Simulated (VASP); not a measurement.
# SrH2O2 in VASP: single point with PBE

Aim: the single point of SrH2O2 with PBE.

Program: VASP 6.6.1. These are calculated values, not measurements. Logs are shortened: lines on timing, memory, paths and dates and some standing lists are left out, and cuts for length are marked.

**1. The cell of the first run**

The cell holds a slab with vacuum, 5 atoms: a = 4.412 Å, b = 4.226 Å, c = 29.838 Å, α = 90.00°, β = 90.00°, γ = 58.53°.

**2. Single point, PBE (uniaxial strain)**

Contents of INCAR:

```
ALGO     = Normal         # electronic algorithm
DIPOL    = 0.5 0.5 0.321
EDIFF    = 1E-6           # SCF threshold, eV
ENCUT    = 520            # plane-wave cutoff, eV
GGA      = PE             # functional
IDIPOL   = 3            
ISIF     = 2              # what is computed and relaxed
ISMEAR   = 0              # smearing method
LASPH    = T              # aspherical terms in the spheres
LCHARG   = F              # write CHGCAR
LDIPOL   = T            
LREAL    = F              # projectors in reciprocal space
LWAVE    = F              # write WAVECAR
NBANDS   = 20             # bands
NELM     = 100            # most SCF steps
PREC     = Accurate       # precision mode
SIGMA    = 0.01           # smearing width, eV
```

Contents of KPOINTS:

```
k-points
0
Gamma
  7 7 1
```

Contents of POSCAR:

```
SrH2O2
1.0
    4.4119873200      0.0000000000      0.0000000000
    2.2059936600      3.6046161323      0.0000000000
    0.0000000000      0.0000000000     29.8376177666
Sr O H
1 2 2
Direct
    0.6666666667      0.6666666667      0.3409292554
    0.0000000000      0.0000000000      0.3001909924
    0.3333333333      0.3333333333      0.3637442862
    0.0000000000      0.0000000000      0.2677025430
    0.3333333333      0.3333333333      0.3309246691
```

Potentials or basis: VASP PAW PBE potentials, release 64 (Sr_sv, O, H).

On the command line:

```console
$ cat potpaw_PBE.64/Sr_sv/POTCAR potpaw_PBE.64/O/POTCAR potpaw_PBE.64/H/POTCAR > POTCAR
$ mpirun -np 1 vasp_std > vasp.out
```

OUTCAR:

```text
EDIFF = 1E-6
   ENCUT = 520
   GGA = PE
   ISIF = 2
   ISMEAR = 0
   LASPH = T
   LREAL = F
   NELM = 100
   PREC = Accurate

 ion  position               nearest neighbor table
   1  0.667  0.667  0.341-   5 2.42   3 2.50   5 2.53   5 2.53   3 2.60   3 2.60   2 2.69   2 2.79
                             2 2.79
   2  0.000  0.000  0.300-   4 0.97   1 2.69   1 2.79   1 2.79
   3  0.333  0.333  0.364-   5 0.98   1 2.50   1 2.60   1 2.60
   4  0.000  0.000  0.268-   2 0.97
   5  0.333  0.333  0.331-   3 0.98   1 2.42   1 2.53   1 2.53

  LATTYP: Found a base centered orthorhombic cell.
 ALAT       =     4.4119873200
 B/A-ratio  =     1.6340101958
 C/A-ratio  =     6.7628521123

  Lattice vectors:

 A1 = (   2.2059936600,  -3.6046161323,   0.0000000000)
 A2 = (   2.2059936600,   3.6046161323,   0.0000000000)
 A3 = (   0.0000000000,   0.0000000000,  29.8376177666)

Analysis of symmetry for initial positions (statically):
=====================================================================
 Subroutine PRICEL returns:
 Original cell was already a primitive cell.

 Routine SETGRP: Setting up the symmetry group for a
 base centered orthorhombic supercell.

 Subroutine GETGRP returns: Found  2 space group operations
 (whereof  2 operations were pure point group operations)
 out of a pool of  8 trial point group operations.

The static configuration has the point symmetry C_1h.

Analysis of symmetry for dynamics (positions and initial velocities):
=====================================================================
 Subroutine PRICEL returns:
 Original cell was already a primitive cell.

 Routine SETGRP: Setting up the symmetry group for a
 base centered orthorhombic supercell.

 Subroutine GETGRP returns: Found  2 space group operations
 (whereof  2 operations were pure point group operations)
 out of a pool of  8 trial point group operations.

The dynamic configuration has the point symmetry C_1h.

 Subroutine INISYM returns: Found  2 space group operations
 (whereof  2 operations are pure point group operations),
 and found     1 'primitive' translations

----------------------------------------------------------------------------------------

                                     Primitive cell

  volume of cell :     474.5232

  direct lattice vectors                    reciprocal lattice vectors
     4.411987320  0.000000000  0.000000000     0.226655230 -0.138711025  0.000000000
     2.205993660  3.604616132  0.000000000     0.000000000  0.277422051  0.000000000
     0.000000000  0.000000000 29.837617767     0.000000000  0.000000000  0.033514740

  length of vectors
     4.411987320  4.226069745 29.837617767     0.265731710  0.277422051  0.033514740

  position of ions in fractional coordinates (direct lattice)
     0.666666667  0.666666667  0.340929255
     0.000000000  0.000000000  0.300190992
     0.333333333  0.333333333  0.363744286
     0.000000000  0.000000000  0.267702543
     0.333333333  0.333333333  0.330924669

  ion indices of the primitive-cell ions
   primitive index   ion index
                 1           1
                 2           2
                 3           3
                 4           4
                 5           5

----------------------------------------------------------------------------------------

 KPOINTS: k-points

Automatic generation of k-mesh.
 Grid dimensions read from file:
 generate k-points for:    7    7    1

 Generating k-lattice:

  Cartesian coordinates                     Fractional coordinates (reciprocal lattice)
     0.032379319 -0.019815861  0.000000000     0.142857143 -0.000000000  0.000000000
     0.000000000  0.039631722  0.000000000     0.000000000  0.142857143  0.000000000
     0.000000000  0.000000000  0.033514740     0.000000000  0.000000000  1.000000000

  Length of vectors
     0.037961673  0.039631722  0.033514740

  Shift w.r.t. Gamma in fractional coordinates (k-lattice)
     0.000000000  0.000000000  0.000000000

 Subroutine IBZKPT returns following result:
 ===========================================

 Found     16 irreducible k-points:

 Following reciprocal coordinates:
            Coordinates               Weight
  0.000000  0.000000  0.000000      1.000000
  0.142857  0.000000  0.000000      4.000000
  0.285714  0.000000  0.000000      4.000000
  0.428571  0.000000  0.000000      4.000000
  0.000000  0.142857  0.000000      2.000000
  0.285714  0.142857  0.000000      2.000000
[... 8 lines left out ...]
  0.000000  0.428571  0.000000      2.000000
 -0.142857  0.428571  0.000000      2.000000
   k-points           NKPTS =     16   k-points in BZ     NKDIM =     16   number of bands    NBANDS=     20
   number of dos      NEDOS =    301   number of ions     NIONS =      5
   total plane-waves  NPLWV = 258048
   dimension x,y,z NGX =    36 NGY =   32 NGZ =  224
   dimension x,y,z NGXF=    72 NGYF=   64 NGZF=  448
   ions per type =               1   2   2
   NGX,Y,Z   is equivalent  to a cutoff of  13.56, 12.59, 12.48 a.u.
   NGXF,Y,Z  is equivalent  to a cutoff of  27.13, 25.18, 24.96 a.u.
 SYSTEM =  unknown system
   PREC   = accura    normal or accurate (medium, high low for compatibility)
   ISTART =      0    job   : 0-new  1-cont  2-samecut
   ICHARG =      2    charge: 1-file 2-atom 10-const
   ISPIN  =      1    spin polarized calculation?
   LNONCOLLINEAR =      F non collinear calculations
   LSORBIT =      F    spin-orbit coupling
   LASPH  =      T    aspherical Exc in radial PAW
   ENCUT  =  520.0 eV  38.22 Ry    6.18 a.u.   8.20  7.86 55.48*2*pi/ulx,y,z
   NELM   =    100;   NELMIN=  2; NELMDL= -5     # of ELM steps
   EDIFF  = 0.1E-05   stopping-criterion for ELM
   LREAL  =      F    real-space projection
   EDIFFG = 0.1E-04   stopping-criterion for IOM
   NSW    =      0    number of steps for IOM
   IBRION =     -1    ionic relax: 0-MD 1-quasi-New 2-CG
   NFREE  =      0    steps in history (QN), initial steepest desc. (CG)
   ISIF   =      2    stress and relaxation
   ISYM   =      2    0-nonsym 1-usesym 2-fastsym
   POTIM  = 0.5000    time-step for ionic-motion
   TEBEG  =    0.0;   TEEND  =   0.0 temperature during run
   PSTRESS=    0.0 pullay stress
   NELECT =      24.0000    total number of electrons
   NUPDOWN=      -1.0000    fix difference up-down
   EMIN   =  10.00;   EMAX   =-10.00  energy-range for DOS
   EFERMI =   0.00;   METHOD = LEGACY
   ISMEAR =     0;   SIGMA  =   0.01  broadening in eV -4-tet -1-fermi 0-gaus
   EFERMI_NEDOS =   21; number of points for ismear=-14 and -15
   IALGO  =     38    algorithm
   IMIX   =      4    mixing-type and parameters
     AMIX     =   0.40;   BMIX     =  1.00
     AMIX_MAG =   1.60;   BMIX_MAG =  1.00
  volume/ion in A,a.u.               =      94.90       640.45
  Fermi-wavevector in a.u.,A,eV,Ry     =   0.605424  1.144085  4.987051  0.366538
  Thomas-Fermi vector in A             =   1.659142
   LORBIT       =      0    0 simple, 1 ext, 2 COOP (PROOUT), +10 PAW based schemes
   GGA     = PE    functional components
   LHFCALC =     F    Hartree Fock is set to
   AEXX    =    0.0000 exact exchange contribution
   IVDW    =     0    specifies the selected vdW correction
   LEPSILON=     F    determine dielectric tensor
   LRPA    =     F    only Hartree local field effects (RPA)
 non-spin polarized calculation
 Gauss-broadening in eV      SIGMA  =   0.01
  energy-cutoff  :      520.00
  volume of cell :      474.52
 maximum number of plane-waves:     12840
 NGX is ok and might be reduce to    36
   NGX = 17   NGY = 15   NGZ =111

 dipolmoment           0.000000      0.000000     -0.000003 electrons x Angstroem

 number of electron      23.9999998 magnetization

 dipolmoment           0.000000      0.000000      0.071639 electrons x Angstroem

 Free energy of the ion-electron system (eV)
  ---------------------------------------------------
  ext. energy  EPLUGINS =         0.00000000
  ---------------------------------------------------
  free energy    TOTEN  =       -26.62368002 eV

  energy without entropy =      -26.62368002  energy(sigma->0) =      -26.62368002

 E-fermi :  -4.5772     XC(G=0):  -1.5336

 val. band max:       -4.6351403789   @ k =   0.0000   0.0000   0.0000
 cond. band min:      -1.2078251179   @ k =   0.0000   0.0000   0.0000
 fundamental gap:      3.4273152611
 Fermi energy:        -4.5772217843

 k-point     1 :       0.0000    0.0000    0.0000
  band No.  band energies     occupation
      1     -37.2876      2.00000
      2     -21.8374      2.00000
      3     -21.4466      2.00000
      4     -19.3271      2.00000
      5     -19.1880      2.00000
      6     -19.1534      2.00000
[... 12 lines left out ...]
     19       1.8776      0.00000
     20       2.6292      0.00000

 k-point     2 :       0.1429    0.0000    0.0000
  band No.  band energies     occupation
      1     -37.2845      2.00000
      2     -21.9137      2.00000
      3     -21.4406      2.00000
      4     -19.3453      2.00000
      5     -19.1912      2.00000
      6     -19.0683      2.00000
[... 12 lines left out ...]
     19       2.0885      0.00000
     20       2.3941      0.00000

 k-point     3 :       0.2857    0.0000    0.0000
  band No.  band energies     occupation
      1     -37.2776      2.00000
      2     -22.0692      2.00000
      3     -21.4279      2.00000
      4     -19.3850      2.00000
      5     -19.2186      2.00000
      6     -18.8732      2.00000
[... 12 lines left out ...]
     19       2.6318      0.00000
     20       2.7073      0.00000

 k-point     4 :       0.4286    0.0000    0.0000
  band No.  band energies     occupation
      1     -37.2721      2.00000
      2     -22.1817      2.00000
      3     -21.4178      2.00000
      4     -19.4174      2.00000
      5     -19.2398      2.00000
      6     -18.7284      2.00000
[... 245 lines left out ...]
 k-point    15 :       0.0000    0.4286    0.0000
  band No.  band energies     occupation
      1     -37.2683      2.00000
      2     -22.1990      2.00000
      3     -21.4266      2.00000
      4     -19.4059      2.00000
      5     -19.2582      2.00000
      6     -18.7315      2.00000
[... 12 lines left out ...]
     19       3.2150      0.00000
     20       3.2395      0.00000

 k-point    16 :      -0.1429    0.4286    0.0000
  band No.  band energies     occupation
      1     -37.2672      2.00000
      2     -22.2069      2.00000
      3     -21.4572      2.00000
      4     -19.4122      2.00000
      5     -19.2353      2.00000
      6     -18.7080      2.00000
[... 12 lines left out ...]
     19       3.4021      0.00000
     20       3.4474      0.00000

------------------------ aborting loop because EDIFF is reached ----------------------------------------

 vacuum level on the upper side and lower side of the slab       (xc-potential included)         0.394        -0.407

  FORCE on cell =-STRESS in cart. coord.  units (eV):
  Direction    XX          YY          ZZ          XY          YZ          ZX
  --------------------------------------------------------------------------------------
  -------------------------------------------------------------------------------------
  Total       -2.3278874     -0.7783848     -0.0529146      0.0000000     -0.0791539      0.0000000
  in kB       -7.8598659     -2.6281340     -0.1786604      0.0000000     -0.2672548      0.0000000
  external PRESSURE =      -3.5555534 kB  Pullay stress =       0.0000000 kB

 VOLUME and BASIS-vectors are now :
 -----------------------------------------------------------------------------
  energy-cutoff  :      520.00
  volume of cell :      474.52
      direct lattice vectors                 reciprocal lattice vectors
     4.411987320  0.000000000  0.000000000     0.226655230 -0.138711025  0.000000000
     2.205993660  3.604616132  0.000000000     0.000000000  0.277422051  0.000000000
     0.000000000  0.000000000 29.837617767     0.000000000  0.000000000  0.033514740

 POSITION                                       TOTAL-FORCE (eV/Angst)
 -----------------------------------------------------------------------------------
      4.41199      2.40308     10.17252         0.000000     -0.310289      0.012570
      0.00000      0.00000      8.95698        -0.000000      0.023023      0.278798
      2.20599      1.20154     10.85326         0.000000      0.032650     -0.002574
      0.00000      0.00000      7.98761        -0.000000     -0.001693     -0.150279
      2.20599      1.20154      9.87400        -0.000000      0.256310     -0.138515
 -----------------------------------------------------------------------------------
    total drift:                                0.000027      0.000343      0.000140

  FREE ENERGIE OF THE ION-ELECTRON SYSTEM (eV)
  ---------------------------------------------------
  free  energy   TOTEN  =       -26.6236800221 eV

  energy  without entropy=      -26.6236800221  energy(sigma->0) =      -26.62368002

 vacuum level on the upper side and lower side of the slab         1.058         0.243
```

It took 7.4 min on 1 thread of Intel Xeon Platinum 8488C (Sapphire Rapids), shared host; peak memory 0.67 GiB.

What came out:

```yaml
Free_energy: -26.6237 eV
Largest_force: 0.311 eV/Å
Band_gap_on_the_k_mesh: 3.43 eV, direct
```

Forces on the atoms (eV/Å):
```
Sr   0.000 -0.310  0.013
O    0.000  0.023  0.279
O    0.000  0.033 -0.003
H    0.000 -0.002 -0.150
H    0.000  0.256 -0.139
```

Caveat: the cell differs from its parent crystal (uniaxial strain).
